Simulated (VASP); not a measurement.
# LuPd (Pm-3m) in VASP: a series of runs

The runs below take LuPd through single point, with PBEsol.

Program: VASP 6.6.1. These are calculated values, not measurements. Logs are shortened: lines on timing, memory, paths and dates and some standing lists are left out, and cuts for length are marked.

**1. The cell of the first run**

The structure is cubic, space group Pm-3m (No. 221). The conventional cell has a = 3.272 Å, b = 3.272 Å, c = 3.272 Å, α = 90.00°, β = 90.00°, γ = 90.00°. Within 3.7 Å of Lu (site symmetry m-3m) lie 8 Pd at 2.83 Å and 6 Lu at 3.27 Å. Pd (site symmetry m-3m) has 8 Lu at 2.83 Å and 6 Pd at 3.27 Å within 3.7 Å.

**2. Single point, PBEsol**

INCAR

```
SYSTEM = LuPd
PREC     = Accurate       ! precision mode
ENCUT    = 520            ! plane-wave cutoff, eV
EDIFF    = 1E-6           ! SCF threshold, eV
ISMEAR   = -1             ! smearing method
SIGMA    = 0.05           ! smearing width, eV
LREAL    = .FALSE.        ! projectors in reciprocal space
LASPH    = .TRUE.         ! aspherical terms in the spheres
NELM     = 100            ! most SCF steps
ALGO     = Normal         ! electronic algorithm
ISIF     = 2              ! what is computed and relaxed
LWAVE    = .FALSE.        ! write WAVECAR
LCHARG   = .FALSE.        ! write CHGCAR
GGA      = PS             ! functional
NBANDS   = 24             ! bands
```

KPOINTS

```
regular mesh
0
G
  14 14 14
  0 0 0
```

POSCAR

```
LuPd
1.0
    3.2718895517      0.0000000000      0.0000000000
    0.0000000000      3.2718895517      0.0000000000
    0.0000000000      0.0000000000      3.2718895517
Lu Pd
1 1
Direct
    0.0000000000      0.0000000000      0.0000000000
    0.5000000000      0.5000000000      0.5000000000
```

Potentials or basis: VASP PAW PBE potentials, release 64 (Lu, Pd).

The run is started by

```sh
cat potpaw_PBE.64/Lu/POTCAR potpaw_PBE.64/Pd/POTCAR > POTCAR
mpirun -np 1 vasp_std > vasp.out
```

OUTCAR:

```text
SYSTEM = LuPd
   PREC = Accurate
   ENCUT = 520
   EDIFF = 1E-6
   ISMEAR = -1
   LREAL = .FALSE.
   LASPH = .TRUE.
   NELM = 100
   ISIF = 2
   GGA = PS

 ion  position               nearest neighbor table
   1  0.000  0.000  0.000-   2 2.83   2 2.83   2 2.83   2 2.83   2 2.83   2 2.83   2 2.83   2 2.83

   2  0.500  0.500  0.500-   1 2.83   1 2.83   1 2.83   1 2.83   1 2.83   1 2.83   1 2.83   1 2.83

  LATTYP: Found a simple cubic cell.
 ALAT       =     3.2718895517

  Lattice vectors:

 A1 = (   3.2718895517,   0.0000000000,   0.0000000000)
 A2 = (   0.0000000000,   3.2718895517,   0.0000000000)
 A3 = (   0.0000000000,   0.0000000000,   3.2718895517)

Analysis of symmetry for initial positions (statically):
=====================================================================
 Subroutine PRICEL returns:
 Original cell was already a primitive cell.

 Routine SETGRP: Setting up the symmetry group for a
 simple cubic supercell.

 Subroutine GETGRP returns: Found 48 space group operations
 (whereof 48 operations were pure point group operations)
 out of a pool of 48 trial point group operations.

The static configuration has the point symmetry O_h .

Analysis of symmetry for dynamics (positions and initial velocities):
=====================================================================
 Subroutine PRICEL returns:
 Original cell was already a primitive cell.

 Routine SETGRP: Setting up the symmetry group for a
 simple cubic supercell.

 Subroutine GETGRP returns: Found 48 space group operations
 (whereof 48 operations were pure point group operations)
 out of a pool of 48 trial point group operations.

The dynamic configuration has the point symmetry O_h .

 Subroutine INISYM returns: Found 48 space group operations
 (whereof 48 operations are pure point group operations),
 and found     1 'primitive' translations

----------------------------------------------------------------------------------------

                                     Primitive cell

  volume of cell :      35.0264

  direct lattice vectors                    reciprocal lattice vectors
     3.271889552  0.000000000  0.000000000     0.305633789  0.000000000  0.000000000
     0.000000000  3.271889552  0.000000000     0.000000000  0.305633789  0.000000000
     0.000000000  0.000000000  3.271889552     0.000000000  0.000000000  0.305633789

  length of vectors
     3.271889552  3.271889552  3.271889552     0.305633789  0.305633789  0.305633789

  position of ions in fractional coordinates (direct lattice)
     0.000000000  0.000000000  0.000000000
     0.500000000  0.500000000  0.500000000

  ion indices of the primitive-cell ions
   primitive index   ion index
                 1           1
                 2           2

----------------------------------------------------------------------------------------

 KPOINTS: regular mesh

Automatic generation of k-mesh.
 Grid dimensions read from file:
 generate k-points for:   14   14   14

 Generating k-lattice:

  Cartesian coordinates                     Fractional coordinates (reciprocal lattice)
     0.021830985  0.000000000  0.000000000     0.071428571  0.000000000  0.000000000
     0.000000000  0.021830985  0.000000000     0.000000000  0.071428571  0.000000000
     0.000000000  0.000000000  0.021830985     0.000000000  0.000000000  0.071428571

  Length of vectors
     0.021830985  0.021830985  0.021830985

  Shift w.r.t. Gamma in fractional coordinates (k-lattice)
     0.000000000  0.000000000  0.000000000

 Subroutine IBZKPT returns following result:
 ===========================================

 Found    120 irreducible k-points:

 Following reciprocal coordinates:
            Coordinates               Weight
  0.000000  0.000000  0.000000      1.000000
  0.071429  0.000000  0.000000      6.000000
  0.142857  0.000000  0.000000      6.000000
  0.214286  0.000000  0.000000      6.000000
  0.285714  0.000000  0.000000      6.000000
  0.357143  0.000000  0.000000      6.000000
[... 16 lines left out ...]
  0.285714  0.214286  0.000000     24.000000
  0.357143  0.214286  0.000000     24.000000
 [... further k-points ...]
   k-points           NKPTS =    120   k-points in BZ     NKDIM =    120   number of bands    NBANDS=     24
   number of dos      NEDOS =    301   number of ions     NIONS =      2
   total plane-waves  NPLWV =  13824
   dimension x,y,z NGX =    24 NGY =   24 NGZ =   24
   dimension x,y,z NGXF=    48 NGYF=   48 NGZF=   48
   ions per type =               1   1
   NGX,Y,Z   is equivalent  to a cutoff of  12.19, 12.19, 12.19 a.u.
   NGXF,Y,Z  is equivalent  to a cutoff of  24.39, 24.39, 24.39 a.u.
 SYSTEM =  LuPd
   PREC   = accura    normal or accurate (medium, high low for compatibility)
   ISTART =      0    job   : 0-new  1-cont  2-samecut
   ICHARG =      2    charge: 1-file 2-atom 10-const
   ISPIN  =      1    spin polarized calculation?
   LNONCOLLINEAR =      F non collinear calculations
   LSORBIT =      F    spin-orbit coupling
   LASPH  =      T    aspherical Exc in radial PAW
   ENCUT  =  520.0 eV  38.22 Ry    6.18 a.u.   6.08  6.08  6.08*2*pi/ulx,y,z
   NELM   =    100;   NELMIN=  2; NELMDL= -5     # of ELM steps
   EDIFF  = 0.1E-05   stopping-criterion for ELM
   LREAL  =      F    real-space projection
   EDIFFG = 0.1E-04   stopping-criterion for IOM
   NSW    =      0    number of steps for IOM
   IBRION =     -1    ionic relax: 0-MD 1-quasi-New 2-CG
   NFREE  =      0    steps in history (QN), initial steepest desc. (CG)
   ISIF   =      2    stress and relaxation
   ISYM   =      2    0-nonsym 1-usesym 2-fastsym
   POTIM  = 0.5000    time-step for ionic-motion
   TEBEG  =    0.0;   TEEND  =   0.0 temperature during run
   PSTRESS=    0.0 pullay stress
   NELECT =      35.0000    total number of electrons
   NUPDOWN=      -1.0000    fix difference up-down
   EMIN   =  10.00;   EMAX   =-10.00  energy-range for DOS
   EFERMI =   0.00;   METHOD = LEGACY
   ISMEAR =    -1;   SIGMA  =   0.05  broadening in eV -4-tet -1-fermi 0-gaus
   EFERMI_NEDOS =   21; number of points for ismear=-14 and -15
   IALGO  =     38    algorithm
   IMIX   =      4    mixing-type and parameters
     AMIX     =   0.40;   BMIX     =  1.00
     AMIX_MAG =   1.60;   BMIX_MAG =  1.00
  volume/ion in A,a.u.               =      17.51       118.19
  Fermi-wavevector in a.u.,A,eV,Ry     =   1.636687  3.092889 36.446514  2.678743
  Thomas-Fermi vector in A             =   2.727952
   LORBIT       =      0    0 simple, 1 ext, 2 COOP (PROOUT), +10 PAW based schemes
   GGA     = PS    functional components
   LHFCALC =     F    Hartree Fock is set to
   AEXX    =    0.0000 exact exchange contribution
   IVDW    =     0    specifies the selected vdW correction
   LEPSILON=     F    determine dielectric tensor
   LRPA    =     F    only Hartree local field effects (RPA)
 non-spin polarized calculation
  energy-cutoff  :      520.00
  volume of cell :       35.03
 maximum number of plane-waves:       968
   NGX = 13   NGY = 13   NGZ = 13

 number of electron      35.0000024 magnetization

 Free energy of the ion-electron system (eV)
  ---------------------------------------------------
  ext. energy  EPLUGINS =         0.00000000
  ---------------------------------------------------
  free energy    TOTEN  =       -12.54304326 eV

  energy without entropy =      -12.53705186  energy(sigma->0) =      -12.54004756

 E-fermi :   6.9945     XC(G=0): -12.9798

 val. band max:        6.9935770022   @ k =   0.3571   0.3571   0.3571
 cond. band min:       6.9962920720   @ k =   0.5000   0.0000   0.0000
 fundamental gap:      0.0027150698
 Fermi energy:         6.9944843892

 k-point     1 :       0.0000    0.0000    0.0000
  band No.  band energies     occupation
      1     -49.1010      2.00000
      2     -19.6390      2.00000
      3     -19.6390      2.00000
      4     -19.6390      2.00000
      5      -0.8386      2.00000
      6       1.5398      2.00000
[... 16 lines left out ...]
     23      14.9464      0.00000
     24      14.9464      0.00000

 k-point     2 :       0.0714    0.0000    0.0000
  band No.  band energies     occupation
      1     -49.0998      2.00000
      2     -19.6655      2.00000
      3     -19.6375      2.00000
      4     -19.6375      2.00000
      5      -0.7285      2.00000
      6       1.5525      2.00000
[... 16 lines left out ...]
     23      14.6171      0.00000
     24      15.6686      0.00000

 k-point     3 :       0.1429    0.0000    0.0000
  band No.  band energies     occupation
      1     -49.0967      2.00000
      2     -19.7390      2.00000
      3     -19.6333      2.00000
      4     -19.6333      2.00000
      5      -0.4071      2.00000
      6       1.5841      2.00000
[... 16 lines left out ...]
     23      13.9017      0.00000
     24      16.8859      0.00000

 k-point     4 :       0.2143    0.0000    0.0000
  band No.  band energies     occupation
      1     -49.0921      2.00000
      2     -19.8432      2.00000
      3     -19.6273      2.00000
      4     -19.6273      2.00000
      5       0.1006      2.00000
      6       1.6205      2.00000
[... 16 lines left out ...]
     23      13.2998      0.00000
     24      18.1959      0.00000

 k-point     5 :       0.2857    0.0000    0.0000
  band No.  band energies     occupation
      1     -49.0870      2.00000
      2     -19.9564      2.00000
      3     -19.6206      2.00000
      4     -19.6206      2.00000
      5       0.7525      2.00000
      6       1.6504      2.00000
[... 451 lines left out ...]
 k-point    22 :       0.2143    0.2143    0.0000
  band No.  band energies     occupation
      1     -49.0836      2.00000
      2     -19.8369      2.00000
      3     -19.8062      2.00000
      4     -19.6122      2.00000
      5       0.8060      2.00000
      6       1.7797      2.00000
[... 16 lines left out ...]
     23      14.6050      0.00000
     24      16.7308      0.00000

 k-point    23 :       0.2857    0.2143    0.0000
  band No.  band energies     occupation
      1     -49.0788      2.00000
      2     -19.9314      2.00000
      3     -19.8073      2.00000
      4     -19.6036      2.00000
      5       1.2065      2.00000
      6       1.8160      2.00000
[... 16 lines left out ...]
     23      14.3467      0.00000
     24      17.1538      0.00000

 k-point    24 :       0.3571    0.2143    0.0000
  band No.  band energies     occupation
      1     -49.0744      2.00000
      2     -20.0255      2.00000
      3     -19.7974      2.00000
      4     -19.5957      2.00000
      5       1.5243      2.00000
      6       1.8372      2.00000
[... 16 lines left out ...]
     23      14.2483      0.00000
     24      17.6846      0.00000

 [... further k-points ...]

------------------------ aborting loop because EDIFF is reached ----------------------------------------

  FORCE on cell =-STRESS in cart. coord.  units (eV):
  Direction    XX          YY          ZZ          XY          YZ          ZX
  --------------------------------------------------------------------------------------
  -------------------------------------------------------------------------------------
  Total        3.3384323      3.3384323      3.3384323      0.0000000      0.0000000      0.0000000
  in kB      152.7064050    152.7064050    152.7064050      0.0000000      0.0000000      0.0000000
  external PRESSURE =     152.7064050 kB  Pullay stress =       0.0000000 kB

 VOLUME and BASIS-vectors are now :
 -----------------------------------------------------------------------------
  energy-cutoff  :      520.00
  volume of cell :       35.03
      direct lattice vectors                 reciprocal lattice vectors
     3.271889552  0.000000000  0.000000000     0.305633789  0.000000000  0.000000000
     0.000000000  3.271889552  0.000000000     0.000000000  0.305633789  0.000000000
     0.000000000  0.000000000  3.271889552     0.000000000  0.000000000  0.305633789

 POSITION                                       TOTAL-FORCE (eV/Angst)
 -----------------------------------------------------------------------------------
      0.00000      0.00000      0.00000         0.000000      0.000000      0.000000
      1.63594      1.63594      1.63594         0.000000      0.000000      0.000000
 -----------------------------------------------------------------------------------
    total drift:                                0.000000      0.000000     -0.000000

  FREE ENERGIE OF THE ION-ELECTRON SYSTEM (eV)
  ---------------------------------------------------
  free  energy   TOTEN  =       -12.5430432582 eV

  energy  without entropy=      -12.5370518573  energy(sigma->0) =      -12.54004756
```

Run time: 52 s. Hardware: 1 thread of Intel Xeon 6975P-C (Granite Rapids), shared host; peak memory 0.23 GiB.

Results:

```yaml
Free_energy: -12.5430 eV
Pressure: 15.3 GPa
Band_gap_on_the_k_mesh: zero (an odd number of electrons rules out a gap without spin polarisation)
```

Caveat: the cell stands under pressure; the PAW data sets were made with another functional, which shifts forces and pressure a little; spin-orbit coupling is left out, which moves the levels of the heavy elements.

**3. Single point, PBEsol**

This run uses another cell than the first one, of 18.05 Å³/atom.

INCAR

```
PREC     = Accurate       # precision mode
ENCUT    = 520            # plane-wave cutoff, eV
EDIFF    = 1E-7           # SCF threshold, eV
ISMEAR   = -1             # smearing method
SIGMA    = 0.05           # smearing width, eV
LREAL    = False          # projectors in reciprocal space
LASPH    = True           # aspherical terms in the spheres
NELM     = 80             # most SCF steps
ALGO     = Normal         # electronic algorithm
ISIF     = 2              # what is computed and relaxed
LWAVE    = False          # write WAVECAR
LCHARG   = False          # write CHGCAR
GGA      = PS             # functional
NBANDS   = 24             # bands
```

KPOINTS

```
Automatic mesh
0
Gamma
  14 14 14
```

POSCAR

```
LuPd
1.0
    3.3047049888      0.0000000000      0.0000000000
    0.0000000000      3.3047049888      0.0000000000
    0.0000000000      0.0000000000      3.3047049888
Lu Pd
1 1
Direct
    0.0000000000      0.0000000000      0.0000000000
    0.5000000000      0.5000000000      0.5000000000
```

Potentials or basis: VASP PAW PBE potentials, release 64 (Lu, Pd).

The run is started by

```sh
cat potpaw_PBE.64/Lu/POTCAR potpaw_PBE.64/Pd/POTCAR > POTCAR
mpirun -np 1 vasp_std > vasp.out
```

Run time: 1.9 min. Hardware: 1 thread of Intel Xeon 6975P-C (Granite Rapids), shared host; peak memory 0.25 GiB.

Results (log left out):

```
Free energy            : -12.6289 eV
Pressure               : 10.4 GPa
Band gap on the k mesh : zero (an odd number of electrons rules out a gap without spin polarisation)
```

Levels at points of the mesh, in eV from the Fermi level:
```csv
k point,band 15,band 16,band 17,band 18,band 19,band 20
"(0.00, 0.00, 0.00)",-3.27,-3.27,-3.27,1.68,1.68,6.29
"(0.50, 0.00, 0.00)",-3.32,-3.32,-2.85,-0.87,0.09,2.22
"(0.50, 0.50, 0.00)",-4.11,-2.35,-0.92,0.99,0.99,2.24
"(0.50, 0.50, 0.50)",-2.31,-2.31,-1.59,-1.59,-1.59,4.83
```

Caveat: the cell stands under pressure; the PAW data sets were made with another functional, which shifts forces and pressure a little; spin-orbit coupling is left out, which moves the levels of the heavy elements.

**4. Single point, PBEsol**

This run uses another cell than the first one, of 18.41 Å³/atom.

INCAR

```
SYSTEM = LuPd
ALGO = Normal
EDIFF = 1E-7
ENCUT = 520
GGA = PS
ISIF = 2
ISMEAR = -1
LASPH = .TRUE.
LCHARG = .FALSE.
LREAL = .FALSE.
LWAVE = .FALSE.
NBANDS = 24
NELM = 100
PREC = Accurate
SIGMA = 0.05
```

KPOINTS

```
k-points
0
G
  14 14 14
  0 0 0
```

POSCAR

```
LuPd
1.0
    3.3267902653      0.0000000000      0.0000000000
    0.0000000000      3.3267902653      0.0000000000
    0.0000000000      0.0000000000      3.3267902653
Lu Pd
1 1
Direct
    0.0000000000      0.0000000000      0.0000000000
    0.5000000000      0.5000000000      0.5000000000
```

The run is started by

```sh
cat potpaw_PBE.64/Lu/POTCAR potpaw_PBE.64/Pd/POTCAR > POTCAR
mpirun -np 1 vasp_std > vasp.out
```

Wall time 2 min (1 thread of Intel Xeon 6975P-C (Granite Rapids), shared host); peak memory 0.26 GiB.

It converged, with:

```yaml
Free_energy: -12.6695 eV
Pressure: 7.3 GPa
Band_gap_on_the_k_mesh: zero (an odd number of electrons rules out a gap without spin polarisation)
```

Levels at points of the mesh, in eV from the Fermi level:
| k point | band 15 | band 16 | band 17 | band 18 | band 19 | band 20 |
| --- | --- | --- | --- | --- | --- | --- |
| (0.00, 0.00, 0.00) | -3.20 | -3.20 | -3.20 | 1.67 | 1.67 | 6.19 |
| (0.50, 0.00, 0.00) | -3.26 | -3.26 | -2.80 | -0.89 | 0.16 | 2.22 |
| (0.50, 0.50, 0.00) | -4.01 | -2.31 | -0.90 | 0.95 | 0.95 | 2.20 |
| (0.50, 0.50, 0.50) | -2.27 | -2.27 | -1.52 | -1.52 | -1.52 | 4.72 |

Caveat: the cell stands under pressure; the PAW data sets were made with another functional, which shifts forces and pressure a little; spin-orbit coupling is left out, which moves the levels of the heavy elements.

**5. Single point, PBEsol**

This run uses another cell than the first one, of 18.81 Å³/atom.

INCAR

```
SYSTEM = LuPd
PREC = Accurate ; ENCUT = 520
EDIFF = 1E-7 ; ISMEAR = -1
SIGMA = 0.05 ; LREAL = .FALSE.
LASPH = .TRUE. ; NELM = 100
ALGO = Normal ; ISIF = 2
LWAVE = .FALSE. ; LCHARG = .TRUE.
GGA = PS ; LELF = .TRUE.
LVHAR = .TRUE. ; NBANDS = 24
```

KPOINTS

```
Automatic mesh
0
G
  14 14 14
  0 0 0
```

POSCAR

```
LuPd
1.0
    3.3509034806      0.0000000000      0.0000000000
    0.0000000000      3.3509034806      0.0000000000
    0.0000000000      0.0000000000      3.3509034806
Lu Pd
1 1
Direct
    0.0000000000      0.0000000000      0.0000000000
    0.5000000000      0.5000000000      0.5000000000
```

The run is started by

```sh
cat potpaw_PBE.64/Lu/POTCAR potpaw_PBE.64/Pd/POTCAR > POTCAR
mpirun -np 1 vasp_std > vasp.out
```

Run time: 1.9 min. Hardware: 1 thread of Intel Xeon 6975P-C (Granite Rapids), shared host; peak memory 0.26 GiB.

The run converged. Its results:

- Free energy: -12.6992 eV
- Pressure: 4.3 GPa
- Band gap on the k mesh: zero (an odd number of electrons rules out a gap without spin polarisation)

Levels at points of the mesh, in eV from the Fermi level:
```tsv
k point	band 14	band 15	band 16	band 17	band 18	band 19	band 20	band 21
(0.00, 0.00, 0.00)	-4.86	-3.12	-3.12	-3.12	1.66	1.66	6.08	6.08
(0.50, 0.00, 0.00)	-3.88	-3.20	-3.20	-2.74	-0.90	0.22	2.23	2.23
(0.50, 0.50, 0.00)	-3.90	-3.90	-2.26	-0.89	0.91	0.91	2.17	5.16
(0.50, 0.50, 0.50)	-3.92	-2.22	-2.22	-1.44	-1.44	-1.44	4.61	7.37
```

Caveat: the cell stands under pressure; the PAW data sets were made with another functional, which shifts forces and pressure a little; spin-orbit coupling is left out, which moves the levels of the heavy elements.

**6. Overview**

```tsv
cell	gap on the mesh (eV)	pressure (GPa)
a = 3.272 Å, 2 atoms	none	15.3
a = 3.305 Å, 2 atoms	none	10.4
a = 3.327 Å, 2 atoms	none	7.3
a = 3.351 Å, 2 atoms	none	4.3
```

Alike in all rows: task single point; level PBEsol; potentials or basis VASP PAW PBE potentials, release 64 (Lu, Pd); no spin polarisation; k mesh 14 × 14 × 14; cutoff (eV) 520; smearing fermi-dirac 0.05 eV.

Caveats: the cell stands under pressure; the PAW data sets were made with another functional, which shifts forces and pressure a little; spin-orbit coupling is left out, which moves the levels of the heavy elements.

Absolute energies hang on the potentials; compare differences alone.
